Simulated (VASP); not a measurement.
# TaRh3 (Pm-3m) in VASP: single point with r2SCAN

Aim: the single point of TaRh3 with r2SCAN.

Program: VASP 6.6.1. These are calculated values, not measurements. Logs are shortened: lines on timing, memory, paths and dates and some standing lists are left out, and cuts for length are marked.

### Step 1. Starting point

The structure is cubic, space group Pm-3m (No. 221). The conventional cell has a = 3.864 Å, b = 3.864 Å, c = 3.864 Å, α = 90.00°, β = 90.00°, γ = 90.00°. Ta (site symmetry m-3m) is surrounded by 12 Rh at 2.73 Å. Rh (site symmetry 4/mmm) has 4 Ta at 2.73 Å and 8 Rh at 2.73 Å as nearest neighbours.

The cell comes from a database or a generator and needn't be the stable form of this composition.

### Step 2. Single point, r2SCAN

File POSCAR:

```
TaRh3
1.0
    3.8637535228      0.0000000000      0.0000000000
    0.0000000000      3.8637535228      0.0000000000
    0.0000000000      0.0000000000      3.8637535228
Ta Rh
1 3
Direct
    0.0000000000      0.0000000000      0.0000000000
    0.0000000000      0.5000000000      0.5000000000
    0.5000000000      0.5000000000      0.0000000000
    0.5000000000      0.0000000000      0.5000000000
```

File INCAR.step1:

```
SYSTEM = TaRh3
ALGO = Normal ; EDIFF = 1E-4
ENCUT = 520 ; GGA = PE
ISMEAR = 0 ; LASPH = .TRUE.
LCHARG = .FALSE. ; LREAL = .FALSE.
LWAVE = .TRUE. ; NBANDS = 36
NELM = 100 ; PREC = Accurate
SIGMA = 0.1
```

File INCAR.step2:

```
SYSTEM = TaRh3
ALGO = Normal ; EDIFF = 1E-6
ENCUT = 520 ; ISIF = 2
ISMEAR = 0 ; ISTART = 1
LASPH = .TRUE. ; LCHARG = .TRUE.
LELF = .TRUE. ; LMIXTAU = .TRUE.
LREAL = .FALSE. ; LVHAR = .TRUE.
LWAVE = .FALSE. ; METAGGA = R2SCAN
NBANDS = 36 ; NELM = 100
PREC = Accurate ; SIGMA = 0.1
```

File KPOINTS:

```
k-points
0
G
  12 12 12
  0 0 0
```

Potentials or basis: VASP PAW PBE potentials, release 64 (Ta_pv, Rh_pv).

Command:

```sh
> cat potpaw_PBE.64/Ta_pv/POTCAR potpaw_PBE.64/Rh_pv/POTCAR > POTCAR
> cp INCAR.step1 INCAR
> mpirun -np 1 vasp_std > vasp.out
> cp INCAR.step2 INCAR
> mpirun -np 1 vasp_std > vasp.out
```

OUTCAR:

```text
SYSTEM = TaRh3
   EDIFF = 1E-6
   ENCUT = 520
   ISIF = 2
   ISMEAR = 0
   ISTART = 1
   LASPH = .TRUE.
   LREAL = .FALSE.
   METAGGA = R2SCAN
   NELM = 100
   PREC = Accurate

 ion  position               nearest neighbor table
   1  0.000  0.000  0.000-   2 2.73   3 2.73   4 2.73   2 2.73   4 2.73   2 2.73   3 2.73   2 2.73
                             3 2.73   4 2.73   4 2.73   3 2.73
   2  0.000  0.500  0.500-   1 2.73   3 2.73   4 2.73   1 2.73   3 2.73   1 2.73   4 2.73   1 2.73
                             3 2.73   4 2.73   3 2.73   4 2.73
   3  0.500  0.500  0.000-   1 2.73   2 2.73   4 2.73   2 2.73   4 2.73   1 2.73   4 2.73   4 2.73
                             1 2.73   2 2.73   2 2.73   1 2.73
   4  0.500  0.000  0.500-   1 2.73   2 2.73   3 2.73   1 2.73   3 2.73   2 2.73   3 2.73   3 2.73
                             1 2.73   2 2.73   1 2.73   2 2.73

  LATTYP: Found a simple cubic cell.
 ALAT       =     3.8637535228

  Lattice vectors:

 A1 = (   3.8637535228,   0.0000000000,   0.0000000000)
 A2 = (   0.0000000000,   3.8637535228,   0.0000000000)
 A3 = (   0.0000000000,   0.0000000000,   3.8637535228)

Analysis of symmetry for initial positions (statically):
=====================================================================
 Subroutine PRICEL returns:
 Original cell was already a primitive cell.

 Routine SETGRP: Setting up the symmetry group for a
 simple cubic supercell.

 Subroutine GETGRP returns: Found 48 space group operations
 (whereof 48 operations were pure point group operations)
 out of a pool of 48 trial point group operations.

The static configuration has the point symmetry O_h .

Analysis of symmetry for dynamics (positions and initial velocities):
=====================================================================
 Subroutine PRICEL returns:
 Original cell was already a primitive cell.

 Routine SETGRP: Setting up the symmetry group for a
 simple cubic supercell.

 Subroutine GETGRP returns: Found 48 space group operations
 (whereof 48 operations were pure point group operations)
 out of a pool of 48 trial point group operations.

The dynamic configuration has the point symmetry O_h .

 Subroutine INISYM returns: Found 48 space group operations
 (whereof 48 operations are pure point group operations),
 and found     1 'primitive' translations

----------------------------------------------------------------------------------------

                                     Primitive cell

  volume of cell :      57.6804

  direct lattice vectors                    reciprocal lattice vectors
     3.863753523  0.000000000  0.000000000     0.258815681  0.000000000  0.000000000
     0.000000000  3.863753523  0.000000000     0.000000000  0.258815681  0.000000000
     0.000000000  0.000000000  3.863753523     0.000000000  0.000000000  0.258815681

  length of vectors
     3.863753523  3.863753523  3.863753523     0.258815681  0.258815681  0.258815681

  position of ions in fractional coordinates (direct lattice)
     0.000000000  0.000000000  0.000000000
     0.000000000  0.500000000  0.500000000
     0.500000000  0.500000000  0.000000000
     0.500000000  0.000000000  0.500000000

  ion indices of the primitive-cell ions
   primitive index   ion index
                 1           1
                 2           2
                 3           3
                 4           4

----------------------------------------------------------------------------------------

 KPOINTS: k-points

Automatic generation of k-mesh.
 Grid dimensions read from file:
 generate k-points for:   12   12   12

 Generating k-lattice:

  Cartesian coordinates                     Fractional coordinates (reciprocal lattice)
     0.021567973  0.000000000  0.000000000     0.083333333  0.000000000  0.000000000
     0.000000000  0.021567973  0.000000000     0.000000000  0.083333333  0.000000000
     0.000000000  0.000000000  0.021567973     0.000000000  0.000000000  0.083333333

  Length of vectors
     0.021567973  0.021567973  0.021567973

  Shift w.r.t. Gamma in fractional coordinates (k-lattice)
     0.000000000  0.000000000  0.000000000

 Subroutine IBZKPT returns following result:
 ===========================================

 Found     84 irreducible k-points:

 Following reciprocal coordinates:
            Coordinates               Weight
  0.000000  0.000000  0.000000      1.000000
  0.083333  0.000000  0.000000      6.000000
  0.166667  0.000000  0.000000      6.000000
  0.250000  0.000000  0.000000      6.000000
  0.333333  0.000000  0.000000      6.000000
  0.416667  0.000000  0.000000      6.000000
[... 16 lines left out ...]
  0.333333  0.333333  0.000000     12.000000
  0.416667  0.333333  0.000000     24.000000
 [... further k-points ...]
   k-points           NKPTS =     84   k-points in BZ     NKDIM =     84   number of bands    NBANDS=     36
   number of dos      NEDOS =    301   number of ions     NIONS =      4
   total plane-waves  NPLWV =  27000
   dimension x,y,z NGX =    30 NGY =   30 NGZ =   30
   dimension x,y,z NGXF=    60 NGYF=   60 NGZF=   60
   ions per type =               1   3
   NGX,Y,Z   is equivalent  to a cutoff of  12.91, 12.91, 12.91 a.u.
   NGXF,Y,Z  is equivalent  to a cutoff of  25.82, 25.82, 25.82 a.u.
 SYSTEM =  TaRh3
   PREC   = accura    normal or accurate (medium, high low for compatibility)
   ISTART =      1    job   : 0-new  1-cont  2-samecut
   ICHARG =      0    charge: 1-file 2-atom 10-const
   ISPIN  =      1    spin polarized calculation?
   LNONCOLLINEAR =      F non collinear calculations
   LSORBIT =      F    spin-orbit coupling
   LASPH  =      T    aspherical Exc in radial PAW
   ENCUT  =  520.0 eV  38.22 Ry    6.18 a.u.   7.18  7.18  7.18*2*pi/ulx,y,z
   NELM   =    100;   NELMIN=  2; NELMDL=  0     # of ELM steps
   EDIFF  = 0.1E-05   stopping-criterion for ELM
   LREAL  =      F    real-space projection
   EDIFFG = 0.1E-04   stopping-criterion for IOM
   NSW    =      0    number of steps for IOM
   IBRION =     -1    ionic relax: 0-MD 1-quasi-New 2-CG
   NFREE  =      0    steps in history (QN), initial steepest desc. (CG)
   ISIF   =      2    stress and relaxation
   ISYM   =      2    0-nonsym 1-usesym 2-fastsym
   POTIM  = 0.5000    time-step for ionic-motion
   TEBEG  =    0.0;   TEEND  =   0.0 temperature during run
   PSTRESS=    0.0 pullay stress
   NELECT =      56.0000    total number of electrons
   NUPDOWN=      -1.0000    fix difference up-down
   EMIN   =  10.00;   EMAX   =-10.00  energy-range for DOS
   EFERMI =   0.00;   METHOD = LEGACY
   ISMEAR =     0;   SIGMA  =   0.10  broadening in eV -4-tet -1-fermi 0-gaus
   EFERMI_NEDOS =   21; number of points for ismear=-14 and -15
   IALGO  =     38    algorithm
   IMIX   =      4    mixing-type and parameters
     AMIX     =   0.40;   BMIX     =  1.00
     AMIX_MAG =   1.60;   BMIX_MAG =  1.00
  volume/ion in A,a.u.               =      14.42        97.31
  Fermi-wavevector in a.u.,A,eV,Ry     =   1.621044  3.063329 35.753160  2.627783
  Thomas-Fermi vector in A             =   2.714884
   LORBIT       =      0    0 simple, 1 ext, 2 COOP (PROOUT), +10 PAW based schemes
   METAGGA = R2SCAN    functional components
   LHFCALC =     F    Hartree Fock is set to
   AEXX    =    0.0000 exact exchange contribution
   IVDW    =     0    specifies the selected vdW correction
   LEPSILON=     F    determine dielectric tensor
   LRPA    =     F    only Hartree local field effects (RPA)
 non-spin polarized calculation
 Gauss-broadening in eV      SIGMA  =   0.10
  energy-cutoff  :      520.00
  volume of cell :       57.68
 maximum number of plane-waves:      1596
 NGX is ok and might be reduce to    30
   NGX = 15   NGY = 15   NGZ = 15

 number of electron      56.0000043 magnetization

 Free energy of the ion-electron system (eV)
  ---------------------------------------------------
  ext. energy  EPLUGINS =         0.00000000
  ---------------------------------------------------
  free energy    TOTEN  =      -123.56777127 eV

  energy without entropy =     -123.55773483  energy(sigma->0) =     -123.56275305

 E-fermi :  10.3307     XC(G=0): -14.9946

 val. band max:       10.3118104302   @ k =   0.1667   0.0000   0.0000
 cond. band min:      10.3413973917   @ k =   0.4167   0.2500   0.0833
 fundamental gap:      0.0295869615
 Fermi energy:        10.3306600874

 k-point     1 :       0.0000    0.0000    0.0000
  band No.  band energies     occupation
      1     -37.8478      2.00000
      2     -37.8478      2.00000
      3     -37.8478      2.00000
      4     -37.5999      2.00000
      5     -37.5999      2.00000
      6     -37.5999      2.00000
[... 28 lines left out ...]
     35      14.9429      0.00000
     36      14.9429      0.00000

 k-point     2 :       0.0833    0.0000    0.0000
  band No.  band energies     occupation
      1     -37.8432      2.00000
      2     -37.8432      2.00000
      3     -37.8406      2.00000
      4     -37.6013      2.00000
      5     -37.6013      2.00000
      6     -37.6005      2.00000
[... 28 lines left out ...]
     35      15.4110      0.00000
     36      15.4110      0.00000

 k-point     3 :       0.1667    0.0000    0.0000
  band No.  band energies     occupation
      1     -37.8298      2.00000
      2     -37.8298      2.00000
      3     -37.8197      2.00000
      4     -37.6057      2.00000
      5     -37.6057      2.00000
      6     -37.6019      2.00000
[... 28 lines left out ...]
     35      16.3710      0.00000
     36      16.3710      0.00000
[... 742 lines left out ...]
 k-point    23 :       0.3333    0.3333    0.0000
  band No.  band energies     occupation
      1     -37.8187      2.00000
      2     -37.7213      2.00000
      3     -37.7197      2.00000
      4     -37.6785      2.00000
      5     -37.6298      2.00000
      6     -37.5806      2.00000
[... 28 lines left out ...]
     35      16.0970      0.00000
     36      18.1582      0.00000

 k-point    24 :       0.4167    0.3333    0.0000
  band No.  band energies     occupation
      1     -37.8190      2.00000
      2     -37.7355      2.00000
      3     -37.6949      2.00000
      4     -37.6623      2.00000
      5     -37.6357      2.00000
      6     -37.6076      2.00000
[... 28 lines left out ...]
     35      16.2271      0.00000
     36      17.6260      0.00000

 [... further k-points ...]

------------------------ aborting loop because EDIFF is reached ----------------------------------------

  FORCE on cell =-STRESS in cart. coord.  units (eV):
  Direction    XX          YY          ZZ          XY          YZ          ZX
  --------------------------------------------------------------------------------------
  -------------------------------------------------------------------------------------
  Total        0.4613751      0.4613751      0.4613751      0.0000000      0.0000000      0.0000000
  in kB       12.8155267     12.8155267     12.8155267      0.0000000      0.0000000      0.0000000
  external PRESSURE =      12.8155267 kB  Pullay stress =       0.0000000 kB

 VOLUME and BASIS-vectors are now :
 -----------------------------------------------------------------------------
  energy-cutoff  :      520.00
  volume of cell :       57.68
      direct lattice vectors                 reciprocal lattice vectors
     3.863753523  0.000000000  0.000000000     0.258815681  0.000000000  0.000000000
     0.000000000  3.863753523  0.000000000     0.000000000  0.258815681  0.000000000
     0.000000000  0.000000000  3.863753523     0.000000000  0.000000000  0.258815681

 POSITION                                       TOTAL-FORCE (eV/Angst)
 -----------------------------------------------------------------------------------
      0.00000      0.00000      0.00000         0.000000      0.000000      0.000000
      0.00000      1.93188      1.93188         0.000000      0.000000      0.000000
      1.93188      1.93188      0.00000         0.000000      0.000000      0.000000
      1.93188      0.00000      1.93188         0.000000      0.000000      0.000000
 -----------------------------------------------------------------------------------
    total drift:                                0.000000      0.000000     -0.000000

  FREE ENERGIE OF THE ION-ELECTRON SYSTEM (eV)
  ---------------------------------------------------
  free  energy   TOTEN  =      -123.5677712682 eV

  energy  without entropy=     -123.5577348308  energy(sigma->0) =     -123.56275305
```

It took 5.1 min on 1 thread of Intel Xeon Platinum 8488C (Sapphire Rapids), shared host; peak memory 0.27 GiB.

Results:

| Quantity | Value |
| --- | --- |
| Free energy | -123.5678 eV |
| Pressure | 1.3 GPa |
| Band gap on the k mesh | none (metal or under the smearing width) |

Levels at points of the mesh, in eV from the Fermi level:
| k point | band 24 | band 25 | band 26 | band 27 | band 28 | band 29 | band 30 | band 31 | band 32 | band 33 |
| --- | --- | --- | --- | --- | --- | --- | --- | --- | --- | --- |
| (0.00, 0.00, 0.00) | -0.64 | 0.44 | 1.03 | 1.03 | 1.03 | 3.28 | 3.28 | 3.43 | 3.43 | 3.43 |
| (0.50, 0.00, 0.00) | -1.60 | -1.50 | -1.50 | -1.38 | -0.32 | 0.78 | 0.78 | 1.03 | 1.82 | 2.20 |
| (0.50, 0.50, 0.00) | -2.42 | -2.01 | -1.90 | -1.90 | -1.33 | -1.00 | 1.45 | 1.45 | 1.88 | 3.10 |
| (0.50, 0.50, 0.50) | -2.37 | 0.56 | 0.56 | 0.56 | 0.79 | 0.79 | 0.79 | 0.87 | 2.87 | 2.87 |

Caveat: the PAW data sets were made with another functional, which shifts forces and pressure a little. The run has no spin-orbit coupling, so splittings on Ta are missing.
